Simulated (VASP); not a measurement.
# Si11AsN16 (a cell with a defect) in VASP: notebook

Si11AsN16 (a cell with a defect) is run at these levels: LDA, PBE, r2SCAN; tasks: single point.

Program: VASP 6.6.1. These are calculated values, not measurements. Logs are shortened: lines on timing, memory, paths and dates and some standing lists are left out, and cuts for length are marked.

## Step 1: The cell of the first run

The cell holds a defect, 28 atoms: a = 7.663 Å, b = 7.663 Å, c = 5.852 Å, α = 90.00°, β = 90.00°, γ = 120.00°.

## Step 2: Single point, LDA

INCAR

```
ALGO     = Normal         # electronic algorithm
EDIFF    = 1E-6           # SCF threshold, eV
ENCUT    = 520            # plane-wave cutoff, eV
GGA_COMPAT= F            
ISIF     = 2              # what is computed and relaxed
ISMEAR   = -1             # smearing method
LASPH    = T              # aspherical terms in the spheres
LCHARG   = F              # write CHGCAR
LREAL    = F              # projectors in reciprocal space
LWAVE    = F              # write WAVECAR
NBANDS   = 84             # bands
NELECT   = 128.0        
NELM     = 120            # most SCF steps
PREC     = Accurate       # precision mode
SIGMA    = 0.01           # smearing width, eV
```

KPOINTS

```
Automatic mesh
0
Gamma
  1 1 1
  0.25 0.25 0.25
```

POSCAR

```
Si11AsN16
1.0
    7.6633883346      0.0000000000      0.0000000000
   -3.8316941673      6.6366889768      0.0000000000
    0.0000000000      0.0000000000      5.8522779955
Si N As
11 16 1
Direct
    0.2326072415      0.8255592335      0.3733277129
    0.4096850082      0.2319815633      0.1286373239
    0.8258984703      0.5952294571      0.1285443084
    0.1707457685      0.4119922314      0.3754540865
    0.5946476163      0.7683291566      0.3754651900
    0.7672726591      0.1730089121      0.1276492483
    0.2325467069      0.8255562286      0.8810201240
    0.8309854272      0.6014693461      0.6284991399
    0.1706486627      0.4120810854      0.8770484881
    0.5945706782      0.7683604721      0.8768076318
    0.7705735714      0.1697465703      0.6275729451
    0.3345686497      0.6691371258      0.3739370814
    0.6671155548      0.3337499911      0.1310245798
    0.9712397018      0.6711495422      0.3780700570
    0.3012352548      0.9726725681      0.1275151734
    0.6687766214      0.6985419983      0.1263064049
    0.3272539925      0.3032287878      0.3719264342
    0.0295267185      0.3326653126      0.1262177912
    0.7005601010      0.0293601237      0.3771461648
    0.3345019484      0.6692161971      0.8736926993
    0.6750491446      0.3370749876      0.6311381041
    0.9711110073      0.6711532595      0.8792663422
    0.2997551741      0.9684354525      0.6275973993
    0.6671185423      0.6964681941      0.6263509163
    0.3266491673      0.3028075939      0.8846406039
    0.0308631966      0.3317114035      0.6261121849
    0.7005635103      0.0293826840      0.8773358803
    0.4085196052      0.2366603818      0.6284954878
```

Potentials or basis: VASP PAW LDA potentials, release 64 (Si, N, As).

The run is started by

```console
$ cat potpaw_LDA.64/Si/POTCAR potpaw_LDA.64/N/POTCAR potpaw_LDA.64/As/POTCAR > POTCAR
$ mpirun -np 1 vasp_std > vasp.out
```

OUTCAR:

```text
EDIFF = 1E-6
   ENCUT = 520
   ISIF = 2
   ISMEAR = -1
   LASPH = T
   LREAL = F
   NELECT = 128.0
   NELM = 120
   PREC = Accurate

 ion  position               nearest neighbor table
   1  0.233  0.826  0.373-  12 1.73  15 1.74  14 1.74  23 1.76   7 2.88   4 2.96   7 2.97   5 3.02
                             2 3.06   8 3.06   3 3.06
   2  0.410  0.232  0.129-  13 1.72  15 1.73  17 1.75  25 1.76  28 2.93  28 2.93   6 2.99   3 3.01
                             1 3.06   7 3.07   4 3.14
   3  0.826  0.595  0.129-  16 1.74  22 1.75  13 1.75  14 1.75   8 2.93   8 2.93   2 3.01   6 3.04
                             5 3.06   1 3.06   7 3.07  10 3.07
   4  0.171  0.412  0.375-  12 1.73  18 1.74  26 1.74  17 1.77   9 2.92   9 2.94   1 2.96   5 3.02
                            11 3.06   6 3.06   2 3.14
   5  0.595  0.768  0.375-  12 1.74  19 1.74  16 1.74  24 1.75  10 2.92  10 2.93   1 3.02   4 3.02
                            11 3.05   3 3.06   6 3.06   8 3.07
   6  0.767  0.173  0.128-  19 1.74  13 1.75  27 1.75  18 1.75  11 2.93  11 2.93   2 2.99   3 3.04
                             4 3.06   5 3.06   9 3.07  10 3.07
   7  0.233  0.826  0.881-  20 1.73  15 1.74  22 1.74  23 1.76   1 2.88   9 2.96   1 2.97  10 3.02
                             8 3.05   2 3.07   3 3.07
   8  0.831  0.601  0.628-  14 1.74  22 1.74  24 1.74  21 1.76   3 2.93   3 2.93   7 3.05  10 3.06
                             1 3.06   5 3.07  11 3.10
   9  0.171  0.412  0.877-  20 1.73  18 1.73  26 1.74  25 1.77   4 2.92   4 2.94   7 2.96  10 3.02
[... 6 lines left out ...]
  13  0.667  0.334  0.131-   2 1.72   6 1.75   3 1.75
  14  0.971  0.671  0.378-   8 1.74   1 1.74   3 1.75
  15  0.301  0.973  0.128-   2 1.73   1 1.74   7 1.74
  16  0.669  0.699  0.126-   3 1.74   5 1.74  10 1.75
  17  0.327  0.303  0.372-   2 1.75   4 1.77  28 1.79
[... 8 lines left out ...]
  26  0.031  0.332  0.626-   4 1.74   9 1.74  11 1.74
  27  0.701  0.029  0.877-  11 1.73  10 1.74   6 1.75
  28  0.409  0.237  0.628-  21 1.79  23 1.79  25 1.79  17 1.79   2 2.93   2 2.93

  LATTYP: Found a hexagonal cell.
 ALAT       =     7.6633883346
 C/A-ratio  =     0.7636671587

  Lattice vectors:

 A1 = (   7.6633883346,   0.0000000000,   0.0000000000)
 A2 = (  -3.8316941673,   6.6366889768,   0.0000000000)
 A3 = (   0.0000000000,   0.0000000000,   5.8522779955)

Analysis of symmetry for initial positions (statically):
=====================================================================
 Subroutine PRICEL returns:
 Original cell was already a primitive cell.

 Routine SETGRP: Setting up the symmetry group for a
 hexagonal supercell.

 Subroutine GETGRP returns: Found  1 space group operations
 (whereof  1 operations were pure point group operations)
 out of a pool of 24 trial point group operations.

The static configuration has the point symmetry C_1 .

Analysis of symmetry for dynamics (positions and initial velocities):
[... 154 lines left out ...]
   PSTRESS=    0.0 pullay stress
   NELECT =     128.0000    total number of electrons
   NUPDOWN=      -1.0000    fix difference up-down
   EMIN   =  10.00;   EMAX   =-10.00  energy-range for DOS
   EFERMI =   0.00;   METHOD = LEGACY
   ISMEAR =    -1;   SIGMA  =   0.01  broadening in eV -4-tet -1-fermi 0-gaus
   EFERMI_NEDOS =   21; number of points for ismear=-14 and -15
   IALGO  =     38    algorithm
   IMIX   =      4    mixing-type and parameters
     AMIX     =   0.40;   BMIX     =  1.00
     AMIX_MAG =   1.60;   BMIX_MAG =  1.00
  volume/ion in A,a.u.               =      10.63        71.74
  Fermi-wavevector in a.u.,A,eV,Ry     =   1.235698  2.335131 20.775416  1.526950
  Thomas-Fermi vector in A             =   2.370337
   LORBIT       =      0    0 simple, 1 ext, 2 COOP (PROOUT), +10 PAW based schemes
   GGA     = CA    functional components
   LHFCALC =     F    Hartree Fock is set to
   AEXX    =    0.0000 exact exchange contribution
   IVDW    =     0    specifies the selected vdW correction
   LEPSILON=     F    determine dielectric tensor
   LRPA    =     F    only Hartree local field effects (RPA)
 non-spin polarized calculation
  energy-cutoff  :      520.00
  volume of cell :      297.64
 maximum number of plane-waves:      8005
 NGX is ok and might be reduce to    60
   NGX = 29   NGY = 29   NGZ = 21

 number of electron     128.0000002 magnetization

 Free energy of the ion-electron system (eV)
  ---------------------------------------------------
  ext. energy  EPLUGINS =         0.00000000
  ---------------------------------------------------
  free energy    TOTEN  =      -255.76680321 eV

  energy without entropy =     -255.76680321  energy(sigma->0) =     -255.76680321

 E-fermi :   6.1303     XC(G=0): -11.0852

 val. band max:        5.8899591505   @ k =   0.2500   0.5000   0.2500
 cond. band min:       9.8038811968   @ k =   0.5000  -0.2500   0.2500
 fundamental gap:      3.9139220463
 Fermi energy:         6.1302653399

 k-point     1 :       0.2500    0.2500    0.2500
  band No.  band energies     occupation
      1     -11.8977      2.00000
      2     -10.7158      2.00000
      3     -10.4478      2.00000
      4     -10.0816      2.00000
      5      -9.5067      2.00000
      6      -9.3986      2.00000
[... 463 lines left out ...]
     75      12.3482      0.00000
     76      12.4773      0.00000
 [bands above 76 left out]

------------------------ aborting loop because EDIFF is reached ----------------------------------------

  FORCE on cell =-STRESS in cart. coord.  units (eV):
  Direction    XX          YY          ZZ          XY          YZ          ZX
  --------------------------------------------------------------------------------------
  -------------------------------------------------------------------------------------
  Total      -21.6055941    -20.1169792    -23.5390635     -0.3086787     -0.1680133     -0.2349973
  in kB     -116.2999557   -108.2869450   -126.7075567     -1.6615753     -0.9043924     -1.2649581
  external PRESSURE =    -117.0981525 kB  Pullay stress =       0.0000000 kB

 VOLUME and BASIS-vectors are now :
 -----------------------------------------------------------------------------
  energy-cutoff  :      520.00
  volume of cell :      297.64
      direct lattice vectors                 reciprocal lattice vectors
     7.663388335  0.000000000  0.000000000     0.130490581  0.075338772  0.000000000
    -3.831694167  6.636688977  0.000000000     0.000000000  0.150677545  0.000000000
     0.000000000  0.000000000  5.852277995     0.000000000  0.000000000  0.170873633

 POSITION                                       TOTAL-FORCE (eV/Angst)
 -----------------------------------------------------------------------------------
     -1.38073      5.47898      2.18482        -0.080287     -0.129753      0.049005
      2.25069      1.53959      0.75282        -0.020086      0.087164     -0.045738
      4.04844      3.95035      0.75228         0.019669     -0.051668      0.001808
     -0.27014      2.73426      2.19726        -0.019505      0.043567      0.010555
      1.61301      5.09916      2.19733        -0.011602     -0.095316      0.022476
      5.21699      1.14821      0.74704         0.084256      0.126074     -0.039956
[... 20 lines left out ...]
      5.25610      0.19500      5.13441        -0.056927      0.103405      0.028722
      2.22383      1.57064      3.67813        -0.031014      0.114926     -0.010406
 -----------------------------------------------------------------------------------
    total drift:                               -0.000516      0.000018     -0.000142

  FREE ENERGIE OF THE ION-ELECTRON SYSTEM (eV)
  ---------------------------------------------------
  free  energy   TOTEN  =      -255.7668032084 eV

  energy  without entropy=     -255.7668032084  energy(sigma->0) =     -255.76680321
```

OSZICAR:

```text
N       E                     dE             d eps       ncg     rms          rms(c)
DAV:   1     0.575154679046E+03    0.57515E+03   -0.63382E+04  1008   0.141E+03
DAV:   2    -0.238638314951E+03   -0.81379E+03   -0.77947E+03  1272   0.285E+02
DAV:   3    -0.289310616802E+03   -0.50672E+02   -0.50306E+02  1240   0.756E+01
DAV:   4    -0.290325947849E+03   -0.10153E+01   -0.10115E+01  1264   0.108E+01
DAV:   5    -0.290349277694E+03   -0.23330E-01   -0.23296E-01  1232   0.163E+00    0.411E+01
DAV:   6    -0.256639299121E+03    0.33710E+02   -0.13318E+02  1160   0.335E+01    0.187E+01
DAV:   7    -0.256154480960E+03    0.48482E+00   -0.69673E+00  1304   0.785E+00    0.845E+00
DAV:   8    -0.255832153459E+03    0.32233E+00   -0.49820E-01  1200   0.243E+00    0.322E+00
DAV:   9    -0.255766211827E+03    0.65942E-01   -0.85364E-02  1248   0.108E+00    0.419E-01
DAV:  10    -0.255766744886E+03   -0.53306E-03   -0.15692E-02  1200   0.473E-01    0.316E-01
DAV:  11    -0.255766786836E+03   -0.41950E-04   -0.14903E-03  1240   0.142E-01    0.187E-01
DAV:  12    -0.255766797188E+03   -0.10352E-04   -0.51050E-04  1200   0.840E-02    0.429E-02
DAV:  13    -0.255766803827E+03   -0.66385E-05   -0.96425E-05  1240   0.352E-02    0.181E-02
DAV:  14    -0.255766803208E+03    0.61827E-06   -0.95098E-06  1232   0.130E-02
   1 F= -.25576680E+03 E0= -.25576680E+03  d E =-.607275E-11
```

It took 1.9 min on 1 thread of Intel Xeon 6975P-C (Granite Rapids), shared host; peak memory 0.38 GiB.

What came out:

```
Free energy   : -255.7668 eV
Largest force : 0.169 eV/Å
```

Forces in eV/Å, atoms in the order of the input:
```
Si  -0.080 -0.130  0.049
Si  -0.020  0.087 -0.046
Si   0.020 -0.052  0.002
Si  -0.020  0.044  0.011
Si  -0.012 -0.095  0.022
Si   0.084  0.126 -0.040
Si  -0.088 -0.125  0.026
Si   0.022 -0.062 -0.001
Si  -0.014  0.030 -0.007
Si   0.001 -0.096  0.021
Si   0.073  0.146 -0.039
N   -0.028 -0.011  0.087
N    0.009 -0.006 -0.091
N    0.080  0.071 -0.070
N    0.062 -0.094 -0.029
N   -0.052  0.007  0.024
N    0.059  0.004  0.014
N   -0.090 -0.051  0.045
N   -0.055  0.100  0.043
N   -0.024 -0.020  0.095
N    0.027 -0.010 -0.087
N    0.097  0.073 -0.043
N    0.087 -0.139 -0.042
N   -0.055  0.014  0.026
N    0.098  0.019 -0.045
N   -0.093 -0.048  0.055
N   -0.057  0.103  0.029
As  -0.031  0.115 -0.010
```

Caveat: the cell carries a net charge on a neutralising background, which shifts energy and pressure; the cell is charged against a uniform background, so pressure and absolute levels hang on convention.

## Step 3: Single point, PBE

INCAR

```
ALGO = Normal
EDIFF = 1E-6
ENCUT = 520
GGA = PE
GGA_COMPAT = F
ISIF = 2
ISMEAR = 0
LASPH = T
LCHARG = F
LREAL = F
LWAVE = F
NBANDS = 84
NELECT = 128.0
NELM = 120
PREC = Accurate
SIGMA = 0.01
```

KPOINTS is that of step 2.

POSCAR is that of step 2.

Potentials or basis: VASP PAW PBE potentials, release 64 (Si, N, As).

The run is started by

```console
$ cat potpaw_PBE.64/Si/POTCAR potpaw_PBE.64/N/POTCAR potpaw_PBE.64/As/POTCAR > POTCAR
$ mpirun -np 1 vasp_std > vasp.out
```

Run time: 2.6 min. Hardware: 1 thread of Intel Xeon 6975P-C (Granite Rapids), shared host; peak memory 0.45 GiB.

The run converged. Its results:

```
Free energy   : -231.8488 eV
Largest force : 0.308 eV/Å
```

Forces on the atoms (eV/Å):
```
Si  -0.101 -0.105  0.052
Si  -0.044  0.088 -0.049
Si   0.034 -0.024  0.002
Si  -0.042  0.022  0.014
Si   0.024 -0.092  0.026
Si   0.101  0.102 -0.043
Si  -0.108 -0.100  0.029
Si   0.033 -0.026 -0.001
Si  -0.037  0.010 -0.009
Si   0.036 -0.093  0.021
Si   0.092  0.119 -0.042
N   -0.014 -0.007  0.087
N    0.021  0.002 -0.086
N    0.080  0.103 -0.074
N    0.028 -0.078 -0.031
N   -0.027  0.018  0.023
N   -0.058  0.024 -0.131
N   -0.096 -0.094  0.045
N   -0.028  0.085  0.041
N   -0.010 -0.016  0.085
N    0.193  0.052 -0.080
N    0.098  0.105 -0.039
N    0.077 -0.294 -0.045
N   -0.040  0.023  0.025
N   -0.020  0.037  0.103
N   -0.088 -0.086  0.055
N   -0.030  0.089  0.036
As  -0.075  0.136 -0.014
```

Levels at points of the mesh, in eV from the Fermi level:
```tsv
k point	band 61	band 62	band 63	band 64	band 65	band 66	band 67	band 68
(0.25, 0.25, 0.25)	-0.66	-0.43	-0.37	-0.13	3.93	4.94	5.36	5.58
```

Caveat: the cell carries a net charge on a neutralising background, which shifts energy and pressure; the cell is charged against a uniform background, so pressure and absolute levels hang on convention.

## Step 4: Single point, r2SCAN

POSCAR is that of step 3.

INCAR.step1

```
PREC = Accurate
ENCUT = 580
ISMEAR = -1
SIGMA = 0.01
LREAL = False
LASPH = True
NELM = 120
NELECT = 128.0
NBANDS = 84
GGA = PE
ALGO = Normal
EDIFF = 1E-5
LWAVE = True
LCHARG = False
GGA_COMPAT = False
```

INCAR.step2

```
PREC = Accurate
ENCUT = 580
EDIFF = 1E-6
ISMEAR = -1
SIGMA = 0.01
LREAL = False
LASPH = True
NELM = 120
ALGO = Normal
ISIF = 2
LWAVE = False
LCHARG = True
METAGGA = R2SCAN
LMIXTAU = True
LELF = True
LVHAR = True
NELECT = 128.0
NBANDS = 84
ISTART = 1
GGA_COMPAT = False
```

KPOINTS is that of step 3.

The run is started by

```console
$ cat potpaw_PBE.64/Si/POTCAR potpaw_PBE.64/N/POTCAR potpaw_PBE.64/As/POTCAR > POTCAR
$ cp INCAR.step1 INCAR
$ mpirun -np 1 vasp_std > vasp.out
$ cp INCAR.step2 INCAR
$ mpirun -np 1 vasp_std > vasp.out
```

Wall time 8 min (1 thread of Intel Xeon 6975P-C (Granite Rapids), shared host); peak memory 0.51 GiB.

Results (log left out):

| Item | Value |
| --- | --- |
| Free energy | -297.5834 eV |
| Largest force | 0.208 eV/Å |

Forces on the atoms (eV/Å):
```
Si  -0.126 -0.150  0.036
Si  -0.015  0.035 -0.047
Si  -0.013 -0.014  0.000
Si  -0.005  0.018  0.017
Si   0.003 -0.054  0.023
Si   0.141  0.145 -0.040
Si  -0.134 -0.144  0.040
Si  -0.013 -0.002 -0.002
Si   0.001  0.004 -0.011
Si   0.015 -0.055  0.022
Si   0.143  0.147 -0.040
N   -0.045 -0.019  0.095
N   -0.014 -0.015 -0.100
N    0.052  0.090 -0.064
N    0.042 -0.116 -0.030
N   -0.060  0.036  0.027
N    0.132 -0.057  0.075
N   -0.057 -0.053  0.047
N   -0.035  0.130  0.052
N   -0.040 -0.028  0.104
N   -0.065 -0.048 -0.096
N    0.071  0.092 -0.054
N    0.055 -0.078 -0.044
N   -0.055  0.046  0.029
N    0.173 -0.041 -0.110
N   -0.063 -0.053  0.058
N   -0.037  0.133  0.023
As  -0.047  0.051 -0.011
```

Levels at points of the mesh, in eV from the Fermi level:
```tsv
k point	band 61	band 62	band 63	band 64	band 65	band 66	band 67	band 68
(0.25, 0.25, 0.25)	-0.83	-0.58	-0.51	-0.27	4.35	5.39	5.81	6.07
```

Caveat: the cell carries a net charge on a neutralising background, which shifts energy and pressure; the cell is charged against a uniform background, so pressure and absolute levels hang on convention; the PAW data sets were made with another functional, which shifts forces and pressure a little.
